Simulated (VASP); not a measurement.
## FeP: how cutoff and mesh change the moments

How far do the magnetic moments of FeP depend on cutoff and mesh? The starting structure is a measured crystal structure from the Crystallography Open Database. The reference starts from antiferromagnetic moments, in one pattern that fits into this cell.

Main program and level: VASP 6.6.1; Kohn-Sham DFT with plane waves and PAW; PBEsol.

**1. The structure**

It takes space group Pnma (No. 62, orthorhombic). The conventional cell has a = 5.187 Å, b = 3.093 Å, c = 5.793 Å, α = 90.00°, β = 90.00°, γ = 90.00°. Fe has 6 P at 2.26 to 2.35 Å nearest. P has 6 Fe at 2.26 to 2.35 Å nearest. Farther neighbours are not listed.

**2. Reference run**

Input file INCAR:

```
SYSTEM = FeP
PREC = Accurate
ENCUT = 400
EDIFF = 1E-06
NELM = 150
ISMEAR = 1
SIGMA = 0.15
LREAL = .FALSE.
ALGO = Normal
GGA = PS
NBANDS = 38
ISPIN = 2
MAGMOM = 3 -3 3 -3 0 0 0 0
LMAXMIX = 4
LORBIT = 11
LWAVE = .FALSE.
LCHARG = .FALSE.
KPAR = 4
```

Input file POSCAR:

```
FeP
1.0
    5.1870000000      0.0000000000      0.0000000000
    0.0000000000      3.0930000000      0.0000000000
    0.0000000000      0.0000000000      5.7930000000
Fe P
4 4
Direct
    0.4950000000      0.7500000000      0.3000000000
    0.5050000000      0.2500000000      0.7000000000
    0.0050000000      0.2500000000      0.8000000000
    0.9950000000      0.7500000000      0.2000000000
    0.3100000000      0.7500000000      0.9300000000
    0.6900000000      0.2500000000      0.0700000000
    0.1900000000      0.2500000000      0.4300000000
    0.8100000000      0.7500000000      0.5700000000
```

Input file KPOINTS:

```
Automatic mesh
0
Gamma
6 10 6
0 0 0
```

Potentials, in the order of the species: Fe and P (PBE family, release 64).

Run with:

```bash
mpirun -np 4 vasp_std
```

The log of the run:

```text
[banner, memory and clock lines left out]
running    4 mpi-ranks, on    1 nodes
 distrk:  each k-point on    1 cores,    4 groups
 distr:  one band on    1 cores,    1 groups

 POSCAR found type information on POSCAR FeP
 POSCAR found :  2 types and       8 ions
|                                                                             |
|               ----> ADVICE to this user running VASP <----                  |
|                                                                             |
|     You enforced a specific xc type in the INCAR file but a different       |
|     [... a line on the potential file left out ...]
|     I HOPE YOU KNOW WHAT YOU ARE DOING!                                     |
|                                                                             |

 LDA part: xc-table for (Slater+PW92), standard interpolation
 POSCAR, INCAR and KPOINTS ok, starting setup
 FFT: planning ... GRIDC
 FFT: planning ... GRID_SOFT
 FFT: planning ... GRID
 WAVECAR not read
 entering main loop
       N       E                     dE             d eps       ncg     rms          rms(c)
DAV:   1     0.366970651072E+03    0.36697E+03   -0.18105E+04 14592   0.125E+03
DAV:   2    -0.330913494773E+02   -0.40006E+03   -0.38022E+03 14592   0.334E+02
DAV:   3    -0.688302674949E+02   -0.35739E+02   -0.33698E+02 17446   0.113E+02
DAV:   4    -0.708173521133E+02   -0.19871E+01   -0.19646E+01 19970   0.266E+01
DAV:   5    -0.708796133573E+02   -0.62261E-01   -0.62223E-01 20396   0.452E+00    0.355E+01
DAV:   6    -0.769411165416E+02   -0.60615E+01   -0.11612E+02 21490   0.133E+02    0.337E+01
DAV:   7    -0.643268820038E+02    0.12614E+02   -0.52067E+01 17456   0.107E+02    0.102E+01
DAV:   8    -0.647783268639E+02   -0.45144E+00   -0.74892E+00 18412   0.130E+01    0.469E+00
DAV:   9    -0.645936221301E+02    0.18470E+00   -0.61829E-01 22054   0.878E+00    0.178E+00
DAV:  10    -0.645927237489E+02    0.89838E-03   -0.51059E-02 16960   0.153E+00    0.884E-01
DAV:  11    -0.645872556261E+02    0.54681E-02   -0.64530E-03 23146   0.722E-01    0.203E-01
DAV:  12    -0.645872230513E+02    0.32575E-04   -0.78240E-04 20428   0.213E-01    0.117E-01
DAV:  13    -0.645872145340E+02    0.85173E-05   -0.49122E-05 20956   0.767E-02    0.731E-02
DAV:  14    -0.645872041672E+02    0.10367E-04   -0.33290E-05 22812   0.494E-02    0.316E-02
DAV:  15    -0.645872045953E+02   -0.42808E-06   -0.10946E-05 20002   0.291E-02    0.145E-02
DAV:  16    -0.645872051187E+02   -0.52339E-06   -0.22197E-06 11060   0.132E-02
   1 F= -.64587205E+02 E0= -.64590292E+02  d E =0.926054E-02  mag=    -0.0000
```

Elapsed: 3.9 min, on 4 MPI ranks of AMD EPYC 7R43, shared host; peak memory 1.5 GiB.

Lines that name or quote the potential files are left out of all logs, and their timing lines are given in words.

From OUTCAR (step 2):

```text
ion  position               nearest neighbor table
   1  0.495  0.750  0.300-   8 2.26   6 2.28   6 2.28   7 2.34   7 2.34   5 2.35   4 2.66   4 2.66
                             2 2.79   2 2.79
   2  0.505  0.250  0.700-   7 2.26   5 2.28   5 2.28   8 2.34   8 2.34   6 2.35   3 2.66   3 2.66
                             1 2.79   1 2.79
   3  0.005  0.250  0.800-   6 2.26   8 2.28   8 2.28   5 2.34   5 2.34   7 2.35   2 2.66   2 2.66
                             4 2.79   4 2.79
   4  0.995  0.750  0.200-   5 2.26   7 2.28   7 2.28   6 2.34   6 2.34   8 2.35   1 2.66   1 2.66
                             3 2.79   3 2.79
   5  0.310  0.750  0.930-   4 2.26   2 2.28   2 2.28   3 2.34   3 2.34   1 2.35   6 2.63   6 2.63

  LATTYP: Found a simple orthorhombic cell.
 ALAT       =     3.0930000000
 B/A-ratio  =     1.6770126091
 C/A-ratio  =     1.8729388943

 Subroutine GETGRP returns: Found  8 space group operations
 (whereof  2 operations were pure point group operations)

The static configuration has the point symmetry S_2 .
 The point group associated with its full space group is D_2h.

 Found     96 irreducible k-points:

   k-points           NKPTS =     96   k-points in BZ     NKDIM =     96   number of bands    NBANDS=     38

   dimension x,y,z NGX =    36 NGY =   20 NGZ =   40
   dimension x,y,z NGXF=    72 NGYF=   40 NGZF=   80

   ENCUT  =  400.0 eV  29.40 Ry    5.42 a.u.   8.46  5.04  9.45*2*pi/ulx,y,z

   NELECT =      52.0000    total number of electrons

 k-points in reciprocal lattice and weights: Automatic mesh
   0.00000000  0.00000000  0.00000000       0.003
   0.16666667  0.00000000  0.00000000       0.006
   0.33333333  0.00000000  0.00000000       0.006
   0.50000000  0.00000000  0.00000000       0.003
   0.00000000  0.10000000  0.00000000       0.006
   0.16666667  0.10000000  0.00000000       0.011
   0.33333333  0.10000000  0.00000000       0.011
   0.50000000  0.10000000  0.00000000       0.006
   0.00000000  0.20000000  0.00000000       0.006
[...]
0.33333333  0.50000000  0.50000000       0.006
   0.50000000  0.50000000  0.50000000       0.003

 average (electrostatic) potential at core
       1 -39.9611       2 -39.9611       3 -39.9611       4 -39.9611       5 -80.1179
       6 -80.1179       7 -80.1179       8 -80.1179

 E-fermi :   8.9854

 spin component 1
 k-point     1 :       0.0000    0.0000    0.0000
  band No.  band energies     occupation
    ...
     23       8.0943      1.00000
     24       8.4249      1.00000
     25       8.4645      1.00001
     26       8.8397      1.02192
     27       8.8757      0.97052
     28       9.5338     -0.00000
     29      10.6446     -0.00000
     30      10.7378     -0.00000
     31      11.9482     -0.00000
     32      12.0762      0.00000
    ...

 k-point     2 :       0.1667    0.0000    0.0000
  band No.  band energies     occupation
    ...
     22       8.1401      1.00000
     23       8.2696      1.00000
     24       8.4995      1.00002
     25       8.6335      1.00224
     26       8.8760      0.96984
     27       9.0185      0.31826
     28       9.5586     -0.00000
     29      10.8242     -0.00000
     30      10.8992     -0.00000
     31      11.5077     -0.00000
    ...

 k-point     3 :       0.3333    0.0000    0.0000
  band No.  band energies     occupation
    ...
     22       8.1226      1.00000
     23       8.3717      1.00000
     24       8.5434      1.00013
     25       8.6694      1.00557
     26       8.8013      1.03546
     27       9.6473     -0.00000
     28       9.8134     -0.00000
     29      10.5680     -0.00000
     30      11.1506     -0.00000
     31      11.6527     -0.00000
    ...

 k-point     4 :       0.5000    0.0000    0.0000
  band No.  band energies     occupation
    ...
     22       8.0036      1.00000
     23       8.5642      1.00026
     24       8.5670      1.00029
     25       8.6477      1.00327
     26       8.6579      1.00423
     27       9.8051     -0.00000
     28      10.0462     -0.00000
     29      10.7588     -0.00000
     30      10.8068     -0.00000
     31      11.5187     -0.00000
    ...

 k-point     5 :       0.0000    0.1000    0.0000
  band No.  band energies     occupation
    ...
     23       8.3884      1.00000
     24       8.4430      1.00000
     25       8.5557      1.00019
     26       8.7614      1.02793
     27       8.8783      0.96483
     28       9.5810     -0.00000
     29      10.6114     -0.00000
     30      10.8758     -0.00000
     31      11.3927     -0.00000
     32      11.6117     -0.00000
    ...

 k-point     6 :       0.1667    0.1000    0.0000
  band No.  band energies     occupation
    ...
     23       8.3147      1.00000
     24       8.5395      1.00011
     25       8.6594      1.00438
     26       8.8663      0.98851
     27       8.9458      0.71525
     28       9.6102     -0.00000
     29      10.8349     -0.00000
     30      10.9975     -0.00000
     31      11.3442     -0.00000
     32      11.5575     -0.00000
    ...

  Total       -7.2339160     -6.8347526     -7.3967228     -0.0000000      0.0000000      0.0000000
  in kB     -124.7051375   -117.8239786   -127.5117575     -0.0000000      0.0000000      0.0000000
  external PRESSURE =    -123.3469578 kB  Pullay stress =       0.0000000 kB

  energy-cutoff  :      400.00
  volume of cell :       92.94
      direct lattice vectors                 reciprocal lattice vectors
     5.187000000  0.000000000  0.000000000     0.192789666  0.000000000  0.000000000
     0.000000000  3.093000000  0.000000000     0.000000000  0.323310702  0.000000000
     0.000000000  0.000000000  5.793000000     0.000000000  0.000000000  0.172622130

 POSITION                                       TOTAL-FORCE (eV/Angst)
 -----------------------------------------------------------------------------------
      2.56756      2.31975      1.73790         0.177852      0.000000     -0.214389
      2.61944      0.77325      4.05510        -0.177852     -0.000000      0.214389
      0.02594      0.77325      4.63440        -0.177852     -0.000000     -0.214389
      5.16106      2.31975      1.15860         0.177852      0.000000      0.214389
      1.60797      2.31975      5.38749        -0.161948      0.000000      0.146832
      3.57903      0.77325      0.40551         0.161948     -0.000000     -0.146832
      0.98553      0.77325      2.49099         0.161948      0.000000      0.146832
      4.20147      2.31975      3.30201        -0.161948      0.000000     -0.146832
 -----------------------------------------------------------------------------------
    total drift:                                0.000000     -0.000000     -0.000000

  FREE ENERGIE OF THE ION-ELECTRON SYSTEM (eV)
  ---------------------------------------------------
  free  energy   TOTEN  =       -64.5872051187 eV

  energy  without entropy=      -64.5964656550  energy(sigma->0) =      -64.59029196

 total charge
# of ion       s       p       d       tot
------------------------------------------
    1        0.430   0.633   6.559   7.622
    2        0.430   0.633   6.559   7.622
    3        0.430   0.633   6.559   7.622
    4        0.430   0.633   6.559   7.622
    5        1.013   1.412   0.000   2.425
    6        1.013   1.412   0.000   2.425
    7        1.013   1.412   0.000   2.425
    8        1.013   1.412   0.000   2.425
--------------------------------------------------
tot          5.770   8.181  26.236  40.186

 magnetization (x)
# of ion       s       p       d       tot
------------------------------------------
    1        0.009   0.008   0.692   0.709
    2       -0.009  -0.008  -0.692  -0.709
    3        0.009   0.008   0.692   0.709
    4       -0.009  -0.008  -0.692  -0.709
    5        0.002  -0.001   0.000   0.001
    6       -0.002   0.001   0.000  -0.001
    7        0.002  -0.001   0.000   0.001
    8       -0.002   0.001   0.000  -0.001
--------------------------------------------------
tot          0.000   0.000   0.000   0.000

[... 1 further part left out ...]
```

The PAW data sets were made with PBE, which is usual practice but a small mismatch for other functionals. At this level the cell is under a tension of 12.3 GPa, so at these settings it is away from equilibrium.

Reference: the moments inside the Fe spheres have a mean size of 0.71 μB, and the cell carries 0.00 μB, with no gap.

**3. Run with a 3×5×3 mesh**

Against step 2 the input has a 3×5×3 mesh.

INCAR is that of step 2.

POSCAR is that of step 2.

Input file KPOINTS:

```
Automatic mesh
0
Gamma
3 5 3
0 0 0
```

Run with:

```bash
mpirun -np 4 vasp_std
```

The log of the run:

```text
[banner, memory and clock lines left out]
running    4 mpi-ranks, on    1 nodes
[...]
[... a notice as in an earlier step ...]

 LDA part: xc-table for (Slater+PW92), standard interpolation
 POSCAR, INCAR and KPOINTS ok, starting setup
[...]
entering main loop
       N       E                     dE             d eps       ncg     rms          rms(c)
DAV:   1     0.364715743214E+03    0.36472E+03   -0.18168E+04  1824   0.124E+03
DAV:   2    -0.335497058013E+02   -0.39827E+03   -0.37872E+03  1824   0.333E+02
DAV:   3    -0.688259907351E+02   -0.35276E+02   -0.33314E+02  2186   0.112E+02
DAV:   4    -0.708253366731E+02   -0.19993E+01   -0.19720E+01  2452   0.265E+01
[...]
DAV:  14    -0.645938378593E+02    0.10091E-04   -0.34376E-05  2858   0.506E-02    0.315E-02
DAV:  15    -0.645938385077E+02   -0.64845E-06   -0.11466E-05  2590   0.310E-02    0.144E-02
DAV:  16    -0.645938389798E+02   -0.47214E-06   -0.19794E-06  1350   0.131E-02
   1 F= -.64593839E+02 E0= -.64595938E+02  d E =0.629694E-02  mag=    -0.0000
```

Run time: 17 s. Hardware: 4 MPI ranks; peak memory 0.72 GiB; 65 s of CPU time.

Parts of OUTCAR (step 3):

```text
  Total       -7.2043778     -6.6041800     -7.5326812      0.0000000      0.0000000      0.0000000
  in kB     -124.1959305   -113.8491493   -129.8555370      0.0000000      0.0000000      0.0000000
  external PRESSURE =    -122.6335390 kB  Pullay stress =       0.0000000 kB

 POSITION                                       TOTAL-FORCE (eV/Angst)
 -----------------------------------------------------------------------------------
      2.56756      2.31975      1.73790         0.181750     -0.000000     -0.203757
      2.61944      0.77325      4.05510        -0.181750      0.000000      0.203757
      0.02594      0.77325      4.63440        -0.181750     -0.000000     -0.203757
      5.16106      2.31975      1.15860         0.181750      0.000000      0.203757
      1.60797      2.31975      5.38749        -0.163685     -0.000000      0.137003
      3.57903      0.77325      0.40551         0.163685     -0.000000     -0.137003
      0.98553      0.77325      2.49099         0.163685     -0.000000      0.137003
      4.20147      2.31975      3.30201        -0.163685     -0.000000     -0.137003
 -----------------------------------------------------------------------------------
    total drift:                                0.000000     -0.000000     -0.000000

  FREE ENERGIE OF THE ION-ELECTRON SYSTEM (eV)
  ---------------------------------------------------
  free  energy   TOTEN  =       -64.5938389798 eV

  energy  without entropy=      -64.6001359148  energy(sigma->0) =      -64.59593796

 magnetization (x)
# of ion       s       p       d       tot
------------------------------------------
    1        0.009   0.009   0.704   0.721
    2       -0.009  -0.009  -0.704  -0.721
    3        0.009   0.009   0.704   0.721
    4       -0.009  -0.009  -0.704  -0.721
    5        0.002  -0.001   0.000   0.001
    6       -0.002   0.001   0.000  -0.001
    7        0.002  -0.001   0.000   0.001
    8       -0.002   0.001   0.000  -0.001
--------------------------------------------------
tot          0.000   0.000  -0.000  -0.000

[... 1 part as in an earlier step ...]

[... 2 further parts left out ...]
[key lines of the parts left out:]
E-fermi :   8.9337
```

A 3×5×3 mesh: the moments inside the Fe spheres have a mean size of 0.72 μB, and the cell carries 0.00 μB, with no gap.

**4. Run with an 8×14×8 mesh**

Against step 2 the input has an 8×14×8 mesh.

INCAR is that of step 3.

POSCAR is that of step 3.

Input file KPOINTS:

```
Automatic mesh
0
Gamma
8 14 8
0 0 0
```

Run with:

```bash
mpirun -np 4 vasp_std
```

The log of the run:

```text
[... set-up lines as in an earlier step ...]
 entering main loop
       N       E                     dE             d eps       ncg     rms          rms(c)
DAV:   1     0.367724272588E+03    0.36772E+03   -0.18158E+04 30400   0.125E+03
DAV:   2    -0.329446446834E+02   -0.40067E+03   -0.38083E+03 30400   0.334E+02
DAV:   3    -0.687935472725E+02   -0.35849E+02   -0.33798E+02 36000   0.114E+02
DAV:   4    -0.708155523758E+02   -0.20220E+01   -0.19977E+01 41552   0.267E+01
[...]
DAV:  14    -0.645872191233E+02    0.10872E-04   -0.33799E-05 47534   0.500E-02    0.320E-02
DAV:  15    -0.645872195566E+02   -0.43333E-06   -0.11480E-05 42190   0.295E-02    0.148E-02
DAV:  16    -0.645872200857E+02   -0.52914E-06   -0.21191E-06 22814   0.137E-02
   1 F= -.64587220E+02 E0= -.64590120E+02  d E =0.869919E-02  mag=    -0.0000
```

Wall time 3.7 min (4 MPI ranks); peak memory 2.6 GiB.

[end of part 1 of 2]

[Lines on the potential files, build, host, timing and source positions are cut from VASP's logs without a mark.]

[Logs are printed without paths, hosts, clocks, repeated set-up lines and the standing remarks that a program may print on its own settings, such as how far it seeks lower states.]

[Hosts, paths, dates, database ids (printed as entryN), source tags and the programs' standing remarks are cut or masked in the printed files.]
